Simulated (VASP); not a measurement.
# LuSi2 (Cmmm) in VASP: further runs

Runs on LuSi2. Level: PBEsol. Tasks: electric field gradients.

All numbers are computed with VASP 6.6.1; they aren't measurements. Logs are shortened: lines on timing, memory, paths and dates and some standing lists are left out, and cuts for length are marked.

### 1 The cell of the first run

The structure is orthorhombic, space group Cmmm (No. 65). The conventional cell has a = 4.089 Å, b = 7.083 Å, c = 3.796 Å, α = 90.00°, β = 90.00°, γ = 90.00°. Within 4.1 Å of Lu (site symmetry mmm) lie 12 Si at 3.00 to 3.08 Å and 8 Lu at 3.80 to 4.09 Å. Si (site symmetry m2m) has 3 Si at 2.22 to 2.43 Å and 6 Lu at 3.00 to 3.08 Å within 3.1 Å.

### 2 Electric field gradients, PBEsol (shortest bond scaled by 0.94)

The input, INCAR:

```
SYSTEM = LuSi2
PREC     = Accurate       ! precision mode
ENCUT    = 520            ! plane-wave cutoff, eV
EDIFF    = 1E-8           ! SCF threshold, eV
ISMEAR   = -1             ! smearing method
SIGMA    = 0.05           ! smearing width, eV
LREAL    = .FALSE.        ! projectors in reciprocal space
LASPH    = .TRUE.         ! aspherical terms in the spheres
NELM     = 100            ! most SCF steps
ALGO     = Normal         ! electronic algorithm
ISIF     = 2              ! what is computed and relaxed
LWAVE    = .FALSE.        ! write WAVECAR
LCHARG   = .FALSE.        ! write CHGCAR
GGA      = PS             ! functional
LEFG     = .TRUE.       
NBANDS   = 24             ! bands
```

The input, KPOINTS:

```
Automatic mesh
0
G
  9 9 8
  0 0 0
```

The input, POSCAR:

```
LuSi2
1.0
    4.0893360604      0.0000000000      0.0000000000
   -2.0446680302      3.5414689129      0.0000000000
    0.0000000000      0.0000000000      3.7962180000
Lu Si
1 2
Direct
    0.0000000000      0.0000000000      0.0000000000
    0.3133333333      0.6566666667      0.5000000000
    0.6866666667      0.3433333333      0.5000000000
```

Potentials or basis: VASP PAW PBE potentials, release 64 (Lu, Si).

Started as:

```console
> cat potpaw_PBE.64/Lu/POTCAR potpaw_PBE.64/Si/POTCAR > POTCAR
> mpirun -np 1 vasp_std > vasp.out
```

OUTCAR:

```text
SYSTEM = LuSi2
   PREC = Accurate
   ENCUT = 520
   EDIFF = 1E-8
   ISMEAR = -1
   LREAL = .FALSE.
   LASPH = .TRUE.
   NELM = 100
   ISIF = 2
   GGA = PS

 ion  position               nearest neighbor table
   1  0.000  0.000  0.000-   2 3.00   3 3.00   2 3.00   3 3.00   2 3.00   2 3.00   3 3.00   3 3.00
                             3 3.08   3 3.08   2 3.08   2 3.08
   2  0.313  0.657  0.500-   3 2.22   3 2.43   3 2.43   1 3.00   1 3.00   1 3.00   1 3.00   1 3.08
                             1 3.08
   3  0.687  0.343  0.500-   2 2.22   2 2.43   2 2.43   1 3.00   1 3.00   1 3.00   1 3.00   1 3.08
                             1 3.08

  LATTYP: Found a hexagonal cell.
 ALAT       =     4.0893360604
 C/A-ratio  =     0.9283213568

  Lattice vectors:

 A1 = (   4.0893360604,   0.0000000000,   0.0000000000)
 A2 = (  -2.0446680302,   3.5414689129,   0.0000000000)
 A3 = (   0.0000000000,   0.0000000000,   3.7962180000)

Analysis of symmetry for initial positions (statically):
=====================================================================
 Subroutine PRICEL returns:
 Original cell was already a primitive cell.

 Routine SETGRP: Setting up the symmetry group for a
 hexagonal supercell.

 Subroutine GETGRP returns: Found  8 space group operations
 (whereof  8 operations were pure point group operations)
 out of a pool of 24 trial point group operations.

The static configuration has the point symmetry D_2h.

Analysis of symmetry for dynamics (positions and initial velocities):
=====================================================================
 Subroutine PRICEL returns:
 Original cell was already a primitive cell.

 Routine SETGRP: Setting up the symmetry group for a
 hexagonal supercell.

 Subroutine GETGRP returns: Found  8 space group operations
 (whereof  8 operations were pure point group operations)
 out of a pool of 24 trial point group operations.

The dynamic configuration has the point symmetry D_2h.

 Subroutine INISYM returns: Found  8 space group operations
 (whereof  8 operations are pure point group operations),
 and found     1 'primitive' translations

----------------------------------------------------------------------------------------

                                     Primitive cell

  volume of cell :      54.9778

  direct lattice vectors                    reciprocal lattice vectors
     4.089336060  0.000000000  0.000000000     0.244538474  0.141184354  0.000000000
    -2.044668030  3.541468913  0.000000000     0.000000000  0.282368708  0.000000000
     0.000000000  0.000000000  3.796218000     0.000000000  0.000000000  0.263420067

  length of vectors
     4.089336060  4.089336060  3.796218000     0.282368708  0.282368708  0.263420067

  position of ions in fractional coordinates (direct lattice)
     0.000000000  0.000000000  0.000000000
     0.313333333  0.656666667  0.500000000
     0.686666667  0.343333333  0.500000000

  ion indices of the primitive-cell ions
   primitive index   ion index
                 1           1
                 2           2
                 3           3

----------------------------------------------------------------------------------------

 KPOINTS: Automatic mesh

Automatic generation of k-mesh.
 Grid dimensions read from file:
 generate k-points for:    9    9    8

 Generating k-lattice:

  Cartesian coordinates                     Fractional coordinates (reciprocal lattice)
     0.027170942  0.015687150  0.000000000     0.111111111  0.000000000  0.000000000
     0.000000000  0.031374301  0.000000000     0.000000000  0.111111111  0.000000000
     0.000000000  0.000000000  0.032927508     0.000000000  0.000000000  0.125000000

  Length of vectors
     0.031374301  0.031374301  0.032927508

  Shift w.r.t. Gamma in fractional coordinates (k-lattice)
     0.000000000  0.000000000  0.000000000

 Subroutine IBZKPT returns following result:
 ===========================================

 Found    125 irreducible k-points:

 Following reciprocal coordinates:
            Coordinates               Weight
  0.000000  0.000000  0.000000      1.000000
  0.111111  0.000000  0.000000      2.000000
  0.000000  0.111111  0.000000      4.000000
  0.222222  0.000000  0.000000      2.000000
  0.000000  0.222222  0.000000      4.000000
  0.333333  0.000000  0.000000      2.000000
[... 16 lines left out ...]
 -0.222222 -0.444444  0.000000      4.000000
  0.444444  0.333333  0.000000      4.000000
 [... further k-points ...]
   k-points           NKPTS =    125   k-points in BZ     NKDIM =    125   number of bands    NBANDS=     24
   number of dos      NEDOS =    301   number of ions     NIONS =      3
   total plane-waves  NPLWV =  25200
   dimension x,y,z NGX =    30 NGY =   30 NGZ =   28
   dimension x,y,z NGXF=    60 NGYF=   60 NGZF=   56
   ions per type =               1   2
   NGX,Y,Z   is equivalent  to a cutoff of  12.20, 12.20, 12.26 a.u.
   NGXF,Y,Z  is equivalent  to a cutoff of  24.39, 24.39, 24.52 a.u.
 SYSTEM =  LuSi2
   PREC   = accura    normal or accurate (medium, high low for compatibility)
   ISTART =      0    job   : 0-new  1-cont  2-samecut
   ICHARG =      2    charge: 1-file 2-atom 10-const
   ISPIN  =      1    spin polarized calculation?
   LNONCOLLINEAR =      F non collinear calculations
   LSORBIT =      F    spin-orbit coupling
   LASPH  =      T    aspherical Exc in radial PAW
   ENCUT  =  520.0 eV  38.22 Ry    6.18 a.u.   7.60  7.60  7.06*2*pi/ulx,y,z
   NELM   =    100;   NELMIN=  2; NELMDL= -5     # of ELM steps
   EDIFF  = 0.1E-07   stopping-criterion for ELM
   LREAL  =      F    real-space projection
   EDIFFG = 0.1E-06   stopping-criterion for IOM
   NSW    =      0    number of steps for IOM
   IBRION =     -1    ionic relax: 0-MD 1-quasi-New 2-CG
   NFREE  =      0    steps in history (QN), initial steepest desc. (CG)
   ISIF   =      2    stress and relaxation
   ISYM   =      2    0-nonsym 1-usesym 2-fastsym
   POTIM  = 0.5000    time-step for ionic-motion
   TEBEG  =    0.0;   TEEND  =   0.0 temperature during run
   PSTRESS=    0.0 pullay stress
   NELECT =      33.0000    total number of electrons
   NUPDOWN=      -1.0000    fix difference up-down
   EMIN   =  10.00;   EMAX   =-10.00  energy-range for DOS
   EFERMI =   0.00;   METHOD = LEGACY
   ISMEAR =    -1;   SIGMA  =   0.05  broadening in eV -4-tet -1-fermi 0-gaus
   EFERMI_NEDOS =   21; number of points for ismear=-14 and -15
   IALGO  =     38    algorithm
   IMIX   =      4    mixing-type and parameters
     AMIX     =   0.40;   BMIX     =  1.00
     AMIX_MAG =   1.60;   BMIX_MAG =  1.00
  volume/ion in A,a.u.               =      18.33       123.67
  Fermi-wavevector in a.u.,A,eV,Ry     =   1.380968  2.609652 25.947306  1.907073
  Thomas-Fermi vector in A             =   2.505796
   LORBIT       =      0    0 simple, 1 ext, 2 COOP (PROOUT), +10 PAW based schemes
   GGA     = PS    functional components
   LHFCALC =     F    Hartree Fock is set to
   AEXX    =    0.0000 exact exchange contribution
   IVDW    =     0    specifies the selected vdW correction
   LEPSILON=     F    determine dielectric tensor
   LRPA    =     F    only Hartree local field effects (RPA)
 non-spin polarized calculation
  energy-cutoff  :      520.00
  volume of cell :       54.98
 maximum number of plane-waves:      1506
   NGX = 15   NGY = 15   NGZ = 15

 number of electron      33.0000002 magnetization

 Free energy of the ion-electron system (eV)
  ---------------------------------------------------
  ext. energy  EPLUGINS =         0.00000000
  ---------------------------------------------------
  free energy    TOTEN  =       -17.82391318 eV

  energy without entropy =      -17.81072593  energy(sigma->0) =      -17.81731955

 E-fermi :   6.5866     XC(G=0): -11.2394

 val. band max:        6.5863513034   @ k =   0.1111   0.1111   0.0000
 cond. band min:       6.5985916042   @ k =  -0.1111  -0.4444   0.5000
 fundamental gap:      0.0122403007
 Fermi energy:         6.5865657600

 k-point     1 :       0.0000    0.0000    0.0000
  band No.  band energies     occupation
      1     -49.7777      2.00000
      2     -20.4541      2.00000
      3     -20.4535      2.00000
      4     -20.3953      2.00000
      5      -5.7938      2.00000
      6       1.3648      2.00000
[... 16 lines left out ...]
     23      10.8586      0.00000
     24      11.1699      0.00000
[... 598 lines left out ...]
      2     -20.5274      2.00000
      3     -20.4948      2.00000
      4     -20.3831      2.00000
      5      -3.2747      2.00000
      6      -1.8976      2.00000
[... 16 lines left out ...]
     23      12.8567      0.00000
     24      12.9359      0.00000

 [... further k-points ...]
[... 5 lines left out ...]
  --------------------------------------------------------------------------------------
  -------------------------------------------------------------------------------------
  Total        0.1542126     -1.1514851     -1.3794984      1.1307674      0.0000000      0.0000000
  in kB        4.4941037    -33.5568752    -40.2016996     32.9531144      0.0000000      0.0000000
  external PRESSURE =     -23.0881571 kB  Pullay stress =       0.0000000 kB

 VOLUME and BASIS-vectors are now :
 -----------------------------------------------------------------------------
  energy-cutoff  :      520.00
  volume of cell :       54.98
      direct lattice vectors                 reciprocal lattice vectors
     4.089336060  0.000000000  0.000000000     0.244538474  0.141184354  0.000000000
    -2.044668030  3.541468913  0.000000000     0.000000000  0.282368708  0.000000000
     0.000000000  0.000000000  3.796218000     0.000000000  0.000000000  0.263420067

 POSITION                                       TOTAL-FORCE (eV/Angst)
 -----------------------------------------------------------------------------------
      0.00000      0.00000      0.00000        -0.000000      0.000000      0.000000
     -0.06134      2.32556      1.89811         1.227704      0.708815     -0.000000
      2.10601      1.21590      1.89811        -1.227704     -0.708815      0.000000
 -----------------------------------------------------------------------------------
    total drift:                                0.000000     -0.000000     -0.000000

  FREE ENERGIE OF THE ION-ELECTRON SYSTEM (eV)
  ---------------------------------------------------
  free  energy   TOTEN  =       -17.8239131754 eV

  energy  without entropy=      -17.8107259292  energy(sigma->0) =      -17.81731955

 Electric field gradients (V/A^2)
---------------------------------------------------------------------
 ion       V_xx      V_yy      V_zz      V_xy      V_xz      V_yz
---------------------------------------------------------------------
   1      49.038    27.658   -76.696    18.517    -0.000    -0.000
   2       1.299     7.061    -8.359    -4.990    -0.000     0.000
   3       1.299     7.061    -8.359    -4.990    -0.000     0.000
---------------------------------------------------------------------

 Electric field gradients after diagonalization (V/A^2)
 (convention: |V_zz| > |V_xx| > |V_yy|)
----------------------------------------------------------------------
 ion       V_xx      V_yy      V_zz     asymmetry (V_yy - V_xx)/ V_zz
----------------------------------------------------------------------
   1      59.730    16.967   -76.696       0.558
   2      -8.359    -1.582     9.941       0.682
   3      -8.359    -1.582     9.941       0.682
----------------------------------------------------------------------

           NMR quadrupolar parameters

 Cq : quadrupolar parameter    Cq=e*Q*V_zz/h
 eta: asymmetry parameters     (V_yy - V_xx)/ V_zz
 Q  : nuclear electric quadrupole moment in mb (millibarn)
----------------------------------------------------------------------
 ion       Cq(MHz)       eta       Q (mb)
----------------------------------------------------------------------
   1      -0.185       0.558       1.000
   2       0.024       0.682       1.000
   3       0.024       0.682       1.000
----------------------------------------------------------------------
```

Wall time 87 s (1 thread of Intel Xeon 6975P-C (Granite Rapids), shared host); peak memory 0.29 GiB.

What came out:

| Item | Value |
| --- | --- |
| Free energy | -17.8239 eV |
| Pressure | -2.3 GPa |
| Largest force | 1.418 eV/Å |
| Band gap on the k mesh | zero (an odd number of electrons rules out a gap without spin polarisation) |
| Largest electric field gradient by atom | Lu -76.7; Si +9.9 V/Å² |

Forces on the atoms (eV/Å):
```
Lu   0.000  0.000  0.000
Si   1.228  0.709  0.000
Si  -1.228 -0.709  0.000
```

Levels at points of the mesh, in eV from the Fermi level:
| k point | band 15 | band 16 | band 17 | band 18 | band 19 | band 20 |
| --- | --- | --- | --- | --- | --- | --- |
| (0.00, 0.00, 0.00) | -1.77 | -1.31 | -1.29 | 0.50 | 1.40 | 2.82 |
| (0.00, 0.00, 0.50) | -1.86 | -1.60 | -0.91 | -0.08 | 0.53 | 0.71 |

Electric field gradients, principal values (V/Å²):
```csv
atom,least,middle,greatest (by size)
1 Lu,16.967,59.730,-76.696
2 Si,-1.582,-8.359,9.941
3 Si,-1.582,-8.359,9.941
```

Caveat: the cell differs from its parent crystal (shortest bond scaled by 0.94); without QUAD_EFG the Cq values of the log hold for a quadrupole moment of 1 mb, not for the nuclei; the PAW data sets were made with another functional, which shifts forces and pressure a little; spin-orbit coupling is left out, which moves the levels of the heavy elements; an odd number of electrons without spin polarisation forces a metal; a magnetic or distorted state may lie lower.

(Continued in part 2 of 2.)

The gap in the log of VASP goes by the Fermi energy; the results here count the filled bands.